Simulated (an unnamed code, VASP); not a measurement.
**CaCl2 (Hydrophilite) in two plane-wave programs**

Aim: how closely do two programs agree when they are given the same cell, functional and k mesh? The cell is taken from a series of runs on this material, whose earlier steps may have relaxed, scaled, displaced or heated it; both programs get it as it stands.

Program: unnamed-code development build. Level of theory: plane waves, with VASP 6.6.1 beside it; PBE0. Results are calculated unless marked as measured.

### Step 1. The starting structure

Symmetry: Pnnm, No. 58, orthorhombic system. The conventional cell has a = 6.240 Å, b = 6.430 Å, c = 4.200 Å, α = 90.00°, β = 90.00°, γ = 90.00°. Nearest to Ca lie 6 Cl at 2.74 Å. Nearest to Cl lie 3 Ca at 2.74 Å. Farther neighbours and most contacts between anions are not listed.

### Step 2. The unnamed code: single point, PBE0

The unnamed code runs on its PAW soft_1 files.

With cell and atoms fixed, the geometry can't cause a difference; cores, projectors, grids and the points listed under the comparison can.

input.yaml reads:

```yaml
crystal:
  lattice:
    - [6.24, 0.0, 0.0]
    - [0.0, 6.43, 0.0]
    - [0.0, 0.0, 4.2]
  atoms:
    - { symbol: Ca, position: [0.5, 0.5, 0.5] }
    - { symbol: Ca, position: [0.0, 0.0, 0.0] }
    - { symbol: Cl, position: [0.2129986645, 0.8216100956, 0.5] }
    - { symbol: Cl, position: [0.7870013355, 0.1783899044, 0.5] }
    - { symbol: Cl, position: [0.7129986645, 0.6783899044, 0.0] }
    - { symbol: Cl, position: [0.2870013355, 0.3216100956, 0.0] }
kpoints:
  mp_grid: { grid: [3, 2, 3] }
scf:
  occupations: { method: fixed }
hamiltonian:
  xc: pbe0
  pseudopotentials: { kind: paw, paw: { folder: soft_1 } }
output:
  efg: { quadrupole_moments_barn: { Ca: -0.0408, Cl: -0.08112 } }
```

Command:

```sh
$ dft run input.yaml --threads 4 --pin off --max-ram 8192MiB --backend cpu --events-out ev --progress --plain --runs-dir out
```

Numbers of over 12 decimals in the logs are rounded to 6 here.

The log of the run:

```text
Engine: dft (development build), aarch64-unknown-linux-gnu
Pseudopotentials: kind: paw
Pseudopotential: Ca, paw, valence charge 10, recommended cutoff 420 eV (normal), soft_1/Ca.paw
Pseudopotential: Cl, paw, valence charge 7, recommended cutoff 420 eV (normal), soft_1/Cl.paw
Functional definition: PBE0
  parameter a = 0.25
  parameter kappa = 0.804
  parameter beta = 0.066725
  exchange = (1 - a)*pbe_x(kappa = kappa, mu = beta*pi^2/3) + a*exact_x
  correlation = pbe_c(beta = beta)
davidson cushion auto → on  (no smearing: the cushion is to keep the highest requested band from converging to the state above it; pin scf.eigensolver.cushion to override)
Crystal: 6 atoms, lattice volume = 168.517 Å³
Basis set: ecut = 420 eV, 3295 PW (Γ)
Bands: 30, of which v1, the nominal top of the filled ones, is band 24 counted from 1 (23 counted from 0)
Symmetry: 8 space group operations
Space group: Pnnm (ITA 58), of the structure as read, at distance tolerance 5.5e-5 Å
k-points: 8 of 18
Non-local potential: Ca, projectors of the file, l = 0: 3, l = 1: 2, l = 2: 2
Non-local potential: Cl, projectors of the file, l = 0: 2, l = 1: 2, l = 2: 1
PAW form: soft (Blöchl's): semilocal exchange-correlation on the pseudo side does not see the compensation charge
PAW frozen core: Ca, regenerated for the run's functional, and the local potential with it (the file was generated under x = pbe(κ = 0.804, μ = 0.219515), c = pbe(β = 0.066725))
PAW frozen core: Cl, regenerated for the run's functional, and the local potential with it (the file was generated under x = pbe(κ = 0.804, μ = 0.219515), c = pbe(β = 0.066725))
PAW one-centre angular grid: Ca, 110 points (default); XC on 64 Gauss nodes
PAW one-centre angular grid: Cl, 110 points (default); XC on 64 Gauss nodes
Initial density: superposition of atomic densities (chi_scale 0.1, normalization cell, long waves kept (reshape's long-wave potential 0.00 eV rms))
Initial wavefunctions: pseudopotential atomic-orbital guess
Functional: x = pbe(κ = 0.804, μ = 0.219515), c = pbe(β = 0.066725), warm-up for x = 0.75 pbe(κ = 0.804, μ = 0.219515) + 0.25 exact, c = pbe(β = 0.066725)
iter 1 solved again at ethr=1.86e-2 eV; its pass at ethr=1.00e-1 eV (dr2=8.94e0 eV) is discarded
SCF iter   1: F=—  HF=-7969.598894 eV  |F-HF|=—  |Δ(HF+E_count)|=         —  Δρ=5.58e-2  dr2=9.60e0  ethr=1.86e-2  ⟨swp⟩=4.0  Hψ=1438  notcnv=0
preconditioner: auto → none  [insulator: Δε(μ)=2.636 eV  Ē_g=7.735 eV  n_scr=34 (ndim 8)  ℏωp=16.2 eV  f_vac=0.013]
iter 2 solved again at ethr=1.75e-3 eV; its pass at ethr=1.86e-2 eV (dr2=8.39e-1 eV) is discarded
SCF iter   2: F=—  HF=-7966.375731 eV  |F-HF|=—  |Δ(HF+E_count)|=    3.22e0  Δρ=1.89e-2  dr2=8.53e-1  ethr=1.75e-3  ⟨swp⟩=4.0  Hψ=1328  notcnv=0  defer=7
SCF iter   3: F=—  HF=-7966.144455 eV  |F-HF|=—  |Δ(HF+E_count)|=   2.31e-1  Δρ=6.20e-3  dr2=5.31e-2  ethr=1.75e-3  ⟨swp⟩=4.5  Hψ=721  notcnv=0  defer=1
SCF iter   4: F=—  HF=-7966.167577 eV  |F-HF|=—  |Δ(HF+E_count)|=   2.31e-2  Δρ=1.88e-3  dr2=3.77e-3  ethr=1.11e-4  ⟨swp⟩=3.4  Hψ=692  notcnv=0
SCF iter   5: F=-7966.171751 eV  HF=-7966.171723 eV  |F-HF|=2.80e-5  |Δ(HF+E_count)|=   4.15e-3  Δρ=1.56e-4  dr2=3.92e-5  ethr=7.85e-6  ⟨swp⟩=5.0  Hψ=710  notcnv=0
SCF 1 stopped early in 5 iterations: F = -7966.171751 eV  dr2 = 3.92e-5
  greatest PAW one-centre occupation: 0.995 electrons in one spin orbital (limit 2), on the Ca atom at site 1 (counted from 0), in its partial waves of l = 0
Initial density: handed on by an earlier stage of this run
Initial wavefunctions: those handed on with the density
Functional: x = 0.75 pbe(κ = 0.804, μ = 0.219515) + 0.25 exact, c = pbe(β = 0.066725)
Frozen-core exchange: fock
iter 1 solved again at ethr=2.16e-5 eV; its pass at ethr=1.00e-1 eV (dr2=1.03e-2 eV) is discarded
SCF iter   1: F=—  HF=-7972.287579 eV  |F-HF|=—  |Δ(HF+E_count)|=         —  Δρ=3.25e-3  dr2=2.16e-2  ethr=2.16e-5  ⟨swp⟩=7.6  Hψ=1529  notcnv=0
eigensolver tolerance schedule calibrated: the retry pair's looser diagonalisation under-reported the residual by θ = 0.52 (0.14/decade); ethr = c·dr2/N_el runs at the constant in force after the calibration composes with the one it found (an armed cap, an earlier calibration), c = 4.9e-2
preconditioner: auto → none  [insulator: Δε(μ)=7.716 eV  Ē_g=13.491 eV  n_scr=34 (ndim 8)  ℏωp=16.2 eV  f_vac=0.082]
SCF iter   2: F=—  HF=-7972.277396 eV  |F-HF|=—  |Δ(HF+E_count)|=   1.02e-2  Δρ=1.44e-3  dr2=2.24e-3  ethr=2.16e-5  ⟨swp⟩=4.8  Hψ=794  notcnv=0  defer=12
[...]
SCF 2 stopped early in 4 iterations: F = -7972.276434 eV  dr2 = 1.97e-6
  greatest PAW one-centre occupation: 0.996 electrons in one spin orbital (limit 2), on the Ca atom at site 1 (counted from 0), in its partial waves of l = 0
hybrid outer 1: dexx = +1.383e-2 eV
Frozen-core exchange: fock
[...]
preconditioner: auto → none  [insulator: Δε(μ)=7.695 eV  Ē_g=13.370 eV  n_scr=34 (ndim 8)  ℏωp=16.2 eV  f_vac=0.088]
[...]
SCF iter   3: F=—  HF=-7972.292663 eV  |F-HF|=—  |Δ(HF+E_count)|=   1.55e-5  Δρ=6.64e-5  dr2=5.27e-6  ethr=9.99e-8  ⟨swp⟩=4.0  Hψ=599  notcnv=0
SCF iter   4: F=-7972.292662 eV  HF=-7972.292662 eV  |F-HF|=7.81e-9  |Δ(HF+E_count)|=   9.76e-7  Δρ=5.48e-6  dr2=2.83e-8  ethr=1.10e-8  ⟨swp⟩=4.9  Hψ=674  notcnv=0
SCF 3 converged in 4 iterations: F = -7972.292662 eV  dr2 = 2.83e-8
hybrid outer 2: dexx = +4.595e-4 eV
Frozen-core exchange: fock
SCF iter   1: F=—  HF=-7972.293227 eV  |F-HF|=—  |Δ(HF+E_count)|=         —  Δρ=9.00e-5  dr2=2.73e-5  ethr=1.91e-7  ⟨swp⟩=5.5  Hψ=846  notcnv=0
preconditioner: auto → none  [insulator: Δε(μ)=7.689 eV  Ē_g=13.349 eV  n_scr=34 (ndim 8)  ℏωp=16.2 eV  f_vac=0.089]
iter 2 solved again at ethr=3.19e-9 eV; its pass at ethr=5.69e-8 eV (dr2=1.53e-6 eV) is discarded
SCF iter   2: F=—  HF=-7972.293216 eV  |F-HF|=—  |Δ(HF+E_count)|=   1.18e-5  Δρ=3.61e-5  dr2=1.51e-6  ethr=3.19e-9  ⟨swp⟩=3.0  Hψ=1280  notcnv=0
SCF iter   3: F=—  HF=-7972.293215 eV  |F-HF|=—  |Δ(HF+E_count)|=   5.17e-7  Δρ=1.36e-5  dr2=2.06e-7  ethr=3.14e-9  ⟨swp⟩=3.6  Hψ=588  notcnv=0
SCF iter   4: F=-7972.293215 eV  HF=-7972.293215 eV  |F-HF|=1.54e-10  |Δ(HF+E_count)|=   5.44e-8  Δρ=1.09e-6  dr2=8.80e-10  ethr=4.29e-10  ⟨swp⟩=4.4  Hψ=666  notcnv=0
SCF 4 converged in 4 iterations: F = -7972.293215 eV  dr2 = 8.80e-10
hybrid outer 3: dexx = +1.964e-5 eV, Δε = 5.93e-3 eV (about 1.54e-3 eV left of the loop's levels)
Frozen-core exchange: fock
SCF iter   1: F=—  HF=-7972.293239 eV  |F-HF|=—  |Δ(HF+E_count)|=         —  Δρ=1.92e-5  dr2=1.17e-6  ethr=8.18e-9  ⟨swp⟩=6.4  Hψ=836  notcnv=0
preconditioner: auto → none  [insulator: Δε(μ)=7.687 eV  Ē_g=13.344 eV  n_scr=34 (ndim 8)  ℏωp=16.2 eV  f_vac=0.089]
iter 2 solved again at ethr=1.38e-10 eV; its pass at ethr=2.43e-9 eV (dr2=6.62e-8 eV) is discarded
SCF iter   2: F=-7972.293239 eV  HF=-7972.293239 eV  |F-HF|=3.32e-8  |Δ(HF+E_count)|=   5.12e-7  Δρ=7.50e-6  dr2=6.54e-8  ethr=1.38e-10  ⟨swp⟩=3.1  Hψ=1280  notcnv=0
SCF 5 converged in 2 iterations: F = -7972.293239 eV  dr2 = 6.54e-8
hybrid outer 4: dexx = +9.683e-7 eV, Δε = 1.07e-3 eV (about 3.62e-4 eV left of the loop's levels)
the search or the solves at the SCF's close seem to have found levels that the self-consistency loop had missed (the run counts 1). By its estimate they hold under 1e-12 electrons; where the run keeps them, the occupations were computed again with them
hybrid SCF converged: 4 outer / 14 inner (+5 warm-up), |dexx| = 9.68e-7 eV, tail = 2.76e-7 eV
Stability not checked: this state was not tested for a lower state beside it, because the functional holds exact exchange (a hybrid, or Hartree-Fock), whose exchange loop this test does not read (fock_operator; see scf.lower_state_search)
Free energy (F): -7972.293240 eV
Frozen-core exchange: fock
Harris-Foulkes:  -7972.293240 eV  (|F-HF|=3.32e-8)
Internal energy: -7972.293240 eV  (E = F + TS)
E sigma→0 (E₀):  -7972.293240 eV
Fermi energy:    0.376441 eV
--- Per-component energies (eV) ---
  E_band       = -536.118568
  E_kinetic    = 1121.516526
  E_local      = -2787.532334  (includes V_loc(G=0)·N_el)
  E_nonlocal   = 303.657551
  E_hartree    = 935.218877
  E_xc         = -530.654513
  E_vxc        = -607.394902  (∫ρ·V_xc dr)
  E_exx        = -138.938907  (= α·E_x^exact, valence–valence)
  E_paw        = -4392.845482  (= ΣΔE_a)
  E_vpaw       = -158.931846  (= ΣTr[D̂ρ^β])
  E_aug_tail   = 0.000433  (compensation charges beyond the density's cutoff)
  E_ewald      = -2481.992339
  E_core_change = -0.723053  (= ΣΔE_core)
  E_smearing   = -0.000000  (= −TS)
  E_closure    = -0.000000  (closes the sum)
  Σ components = -7972.293240   (vs F -7972.293240, Δ=9.09e-13)
--- PAW observables at the nuclei: V_zz in 10²¹ V/m², potentials from the cell's mean, atoms counted from 1 ---
  atom   1  Ca V_zz =    +0.929643   η = 0.9955   by run symmetry: allowed   C_q = -0.9171 MHz
            electrostatic potential = -2209.828629 V   contact ρ = 41643.982532 e/Å³
  atom   2  Ca V_zz =    +0.929643   η = 0.9955   by run symmetry: allowed   C_q = -0.9171 MHz
            electrostatic potential = -2209.828629 V   contact ρ = 41643.982532 e/Å³
  atom   3  Cl V_zz =    -4.969219   η = 0.3759   by run symmetry: allowed   C_q = +9.7470 MHz
            electrostatic potential = -1772.969860 V   contact ρ = 24263.329509 e/Å³
  atom   4  Cl V_zz =    -4.969219   η = 0.3759   by run symmetry: allowed   C_q = +9.7470 MHz
            electrostatic potential = -1772.969860 V   contact ρ = 24263.329509 e/Å³
  atom   5  Cl V_zz =    -4.969219   η = 0.3759   by run symmetry: allowed   C_q = +9.7470 MHz
            electrostatic potential = -1772.969860 V   contact ρ = 24263.329509 e/Å³
  atom   6  Cl V_zz =    -4.969219   η = 0.3759   by run symmetry: allowed   C_q = +9.7470 MHz
            electrostatic potential = -1772.969860 V   contact ρ = 24263.329509 e/Å³
--- Band table (eV; the first three rows and the last of 8) ---
  k-point 0: bands = [... 20 lower, -0.0989, 0.1882, 0.2289, 0.3764, 8.0633, 8.1432]
  k-point 1: bands = [... 20 lower, -0.6231, -0.1752, -0.1426, -0.0413, 9.1108, 9.1311]
  k-point 2: bands = [... 20 lower, -0.4638, -0.4638, 0.0604, 0.0604, 8.5980, 8.5980]
  k-point 7: bands = [... 20 lower, -0.2237, -0.2237, -0.0377, -0.0377, 8.9208, 8.9208]
  guard bands above this table: 4 of the run's 30 bands. The solve was not asked for them (output.publish_guard_bands: true or output.eigenvalues: true publishes all)
fft plans: ranked — 6 lengths (probe disabled); 9 noted on the structural route
```

Run time: 17 s. Hardware: 4 threads of Arm Neoverse V1, shared host; peak memory 1.3 GiB.

Reading the cycles: dr2 is the Hartree energy of the density residual (eV), the measure of convergence; HF is the Harris–Foulkes estimate of the energy, which meets the free energy F at convergence.

### Step 3. VASP: single point, PBE0

The same cell, functional and mesh now go to VASP, with its own data sets.

Lines of VASP's logs that name or quote its potential files are left out.

The run reads the wave functions of an earlier VASP run, which isn't shown here.

INCAR reads:

```
SYSTEM = CaCl2
PREC = Accurate
ENCUT = 400
EDIFF = 1E-06
NELM = 100
ISMEAR = 0
SIGMA = 0.01
LREAL = .FALSE.
ALGO = Normal
LHFCALC = .TRUE.
AEXX = 0.25
GGA = PE
LASPH = .TRUE.
NBANDS = 30
PRECFOCK = Fast
LORBIT = 11
LWAVE = .FALSE.
LCHARG = .FALSE.
KPAR = 2
NCORE = 4
ISIF = 2
```

POSCAR reads:

```
CaCl2
1.0
    6.2400000000      0.0000000000      0.0000000000
    0.0000000000      6.4300000000      0.0000000000
    0.0000000000      0.0000000000      4.2000000000
Ca Cl
2 4
Direct
    0.5000000000      0.5000000000      0.5000000000
    0.0000000000      0.0000000000      0.0000000000
    0.2129986645      0.8216100956      0.5000000000
    0.7870013355      0.1783899044      0.5000000000
    0.7129986645      0.6783899044      0.0000000000
    0.2870013355      0.3216100956      0.0000000000
```

KPOINTS reads:

```
Automatic mesh
0
Gamma
3 2 3
0 0 0
```

Potentials, in the order of the species: Ca_sv and Cl (PBE family, release 64).

Command:

```sh
$ mpirun -np 8 vasp_std
```

The log of the run:

```text
[banner, memory and clock lines left out]
running    8 mpi-ranks, on    1 nodes
 distrk:  each k-point on    4 cores,    2 groups
 distr:  one band on    4 cores,    1 groups

 POSCAR found type information on POSCAR CaCl
 POSCAR found :  2 types and       6 ions
 LDA part: xc-table for (Slater+PW92), standard interpolation
 found WAVECAR, reading the header
 POSCAR, INCAR and KPOINTS ok, starting setup
 FFT: planning ... GRIDC
 FFT: planning ... GRID_SOFT
 FFT: planning ... GRID
 reading WAVECAR
 the WAVECAR file was read successfully
 initial charge from wavefunction
 entering main loop
       N       E                     dE             d eps       ncg     rms          rms(c)
DAV:   1    -0.308962823441E+02   -0.30896E+02   -0.75882E-01   550   0.518E+00    0.103E+00
DAV:   2    -0.309095518138E+02   -0.13269E-01   -0.48898E-02   642   0.131E+00    0.586E-01
DAV:   3    -0.309063118965E+02    0.32399E-02   -0.40898E-03   594   0.469E-01    0.366E-01
DAV:   4    -0.309052117715E+02    0.11001E-02   -0.21008E-03   642   0.268E-01    0.234E-01
DAV:   5    -0.309049649144E+02    0.24686E-03   -0.75259E-04   770   0.130E-01    0.143E-01
DAV:   6    -0.309048844642E+02    0.80450E-04   -0.14310E-04   754   0.557E-02    0.801E-02
DAV:   7    -0.309048536756E+02    0.30789E-04   -0.34655E-05   626   0.285E-02    0.431E-02
DAV:   8    -0.309048433634E+02    0.10312E-04   -0.12167E-05   596   0.170E-02    0.239E-02
DAV:   9    -0.309048402242E+02    0.31393E-05   -0.36382E-06   528   0.109E-02    0.135E-02
DAV:  10    -0.309048393678E+02    0.85639E-06   -0.11102E-06   378   0.673E-03
   1 F= -.30904839E+02 E0= -.30904839E+02  d E =-.186657E-79
```

OUTCAR, selected parts (step 3):

```text
ion  position               nearest neighbor table
   1  0.500  0.500  0.500-   3 2.74   4 2.74   5 2.74   6 2.74   5 2.74   6 2.74
   2  0.000  0.000  0.000-   5 2.74   6 2.74   3 2.74   4 2.74   3 2.74   4 2.74
   3  0.213  0.822  0.500-   1 2.74   2 2.74   2 2.74
   4  0.787  0.178  0.500-   1 2.74   2 2.74   2 2.74
   5  0.713  0.678  0.000-   2 2.74   1 2.74   1 2.74
   6  0.287  0.322  0.000-   2 2.74   1 2.74   1 2.74

  LATTYP: Found a simple orthorhombic cell.
 ALAT       =     4.2000000000
 B/A-ratio  =     1.4857142857
 C/A-ratio  =     1.5309523810

 Subroutine GETGRP returns: Found  8 space group operations
 (whereof  4 operations were pure point group operations)

The static configuration has the point symmetry C_2h.
 The point group associated with its full space group is D_2h.

 Found      8 irreducible k-points:

   k-points           NKPTS =      8   k-points in BZ     NKDIM =     18   number of bands    NBANDS=     30

   dimension x,y,z NGX =    42 NGY =   42 NGZ =   28
   dimension x,y,z NGXF=    84 NGYF=   84 NGZF=   56

   ENCUT  =  400.0 eV  29.40 Ry    5.42 a.u.  10.18 10.49  6.85*2*pi/ulx,y,z

   NELECT =      48.0000    total number of electrons

 k-points in reciprocal lattice and weights: Automatic mesh
   0.00000000  0.00000000  0.00000000       0.056
   0.33333333  0.00000000  0.00000000       0.111
   0.00000000  0.50000000  0.00000000       0.056
   0.33333333  0.50000000  0.00000000       0.111
   0.00000000  0.00000000  0.33333333       0.111
   0.33333333  0.00000000  0.33333333       0.222
   0.00000000  0.50000000  0.33333333       0.111
   0.33333333  0.50000000  0.33333333       0.222

  exchange ACFDT corr.  =         0.00000000  see jH, gK, PRB 81, 115126

 average (electrostatic) potential at core
       1 -42.4292       2 -42.4292       3 -89.3523       4 -89.3523       5 -89.3523
       6 -89.3523

 E-fermi :  -1.7050

 k-point     1 :       0.0000    0.0000    0.0000
  band No.  band energies     occupation
    ...
     20      -3.0591      2.00000
     21      -2.3065      2.00000
     22      -2.0224      2.00000
     23      -1.9776      2.00000
     24      -1.8374      2.00000
     25       5.8682      0.00000
     26       5.9577      0.00000
     27       6.7113      0.00000
     28       7.0717      0.00000
     29       7.2129      0.00000
    ...

 k-point     2 :       0.3333    0.0000    0.0000
  band No.  band energies     occupation
    ...
     20      -2.8339      2.00000
     21      -2.6108      2.00000
     22      -2.4788      2.00000
     23      -2.1295      2.00000
     24      -1.9574      2.00000
     25       6.2858      0.00000
     26       6.3924      0.00000
     27       7.1419      0.00000
     28       7.2764      0.00000
     29       7.4119      0.00000
    ...

 k-point     3 :       0.0000    0.5000    0.0000
  band No.  band energies     occupation
    ...
     20      -3.0023      2.00000
     21      -2.6705      2.00000
     22      -2.6705      2.00000
     23      -2.1497      2.00000
     24      -2.1497      2.00000
     25       6.4136      0.00000
     26       6.4136      0.00000
     27       7.3619      0.00000
     28       7.3619      0.00000
     29       7.4832      0.00000
    ...

  Total        0.9113697      0.8201559      0.5988642     -0.0000000      0.0000000      0.0000000
  in kB        8.6648349      7.7976210      5.6936933     -0.0000000      0.0000000      0.0000000
  external PRESSURE =       7.3853831 kB  Pullay stress =       0.0000000 kB

  energy-cutoff  :      400.00
  volume of cell :      168.52
      direct lattice vectors                 reciprocal lattice vectors
     6.240000000  0.000000000  0.000000000     0.160256410  0.000000000  0.000000000
     0.000000000  6.430000000  0.000000000     0.000000000  0.155520995  0.000000000
     0.000000000  0.000000000  4.200000000     0.000000000  0.000000000  0.238095238

 POSITION                                       TOTAL-FORCE (eV/Angst)
 -----------------------------------------------------------------------------------
      3.12000      3.21500      2.10000         0.000000      0.000000      0.000000
      0.00000      0.00000      0.00000         0.000000      0.000000      0.000000
      1.32911      5.28295      2.10000         0.035287     -0.016543      0.000000
      4.91089      1.14705      2.10000        -0.035287      0.016543      0.000000
      4.44911      4.36205      0.00000         0.035287      0.016543     -0.000000
      1.79089      2.06795      0.00000        -0.035287     -0.016543      0.000000
 -----------------------------------------------------------------------------------
    total drift:                               -0.000001     -0.000000     -0.000000

  FREE ENERGIE OF THE ION-ELECTRON SYSTEM (eV)
  ---------------------------------------------------
  free  energy   TOTEN  =       -30.9048393678 eV

  energy  without entropy=      -30.9048393678  energy(sigma->0) =      -30.90483937

 total charge
# of ion       s       p       d       tot
------------------------------------------
    1        2.022   5.861   0.176   8.059
    2        2.022   5.861   0.176   8.059
    3        1.583   3.613   0.000   5.196
    4        1.583   3.613   0.000   5.196
    5        1.583   3.613   0.000   5.196
    6        1.583   3.613   0.000   5.196
--------------------------------------------------
tot         10.376  26.174   0.352  36.901

[... 3 further parts left out ...]
```

The k-mesh is coarse for unscreened exact exchange, which converges slowly with it.

### Step 4. Comparison

Known differences besides the potentials themselves: exact exchange at q = 0 is treated differently, which shows on coarse meshes; VASP keeps PBE cores, the unnamed code makes them for the functional; fixed occupations in the unnamed code, narrow Gaussian smearing in VASP; the cutoff is 420 eV in the unnamed code and 400 eV in VASP; VASP takes a coarser grid for exact exchange (PRECFOCK = Fast). Total energies have different zeros and are not compared.

The two programs side by side:

| quantity | unnamed code | VASP | difference |
| --- | --- | --- | --- |
| gap on the k mesh (eV) | 7.687 | 7.706 | -0.019 |

A gap on the mesh is an upper bound, since the band edges may lie between its points.

### Step 5. Summary of results

| Item | Value |
| --- | --- |
| difference in gap on the k mesh (single point, PBE0) | -0.019 eV |

**Reading.** The difference in gap on the k mesh is -0.019 eV (single point, PBE0), within the 0.08 eV picked in this series as the mark of a large difference. Such differences can come from data sets, numerical settings and the points named under the comparisons, not from the functional's error against experiment.

[Lines on the potential files, build, host, timing and source positions are cut from VASP's logs without a mark.]

[Logs are printed without paths, hosts, clocks, repeated set-up lines and the standing remarks that a program may print on its own settings, such as how far it seeks lower states.]

[Hosts, paths, dates, database ids (printed as entryN), source tags and the programs' standing remarks are cut or masked in the printed files.]

[VASP runs that did not converge can be left out without a line of their own.]
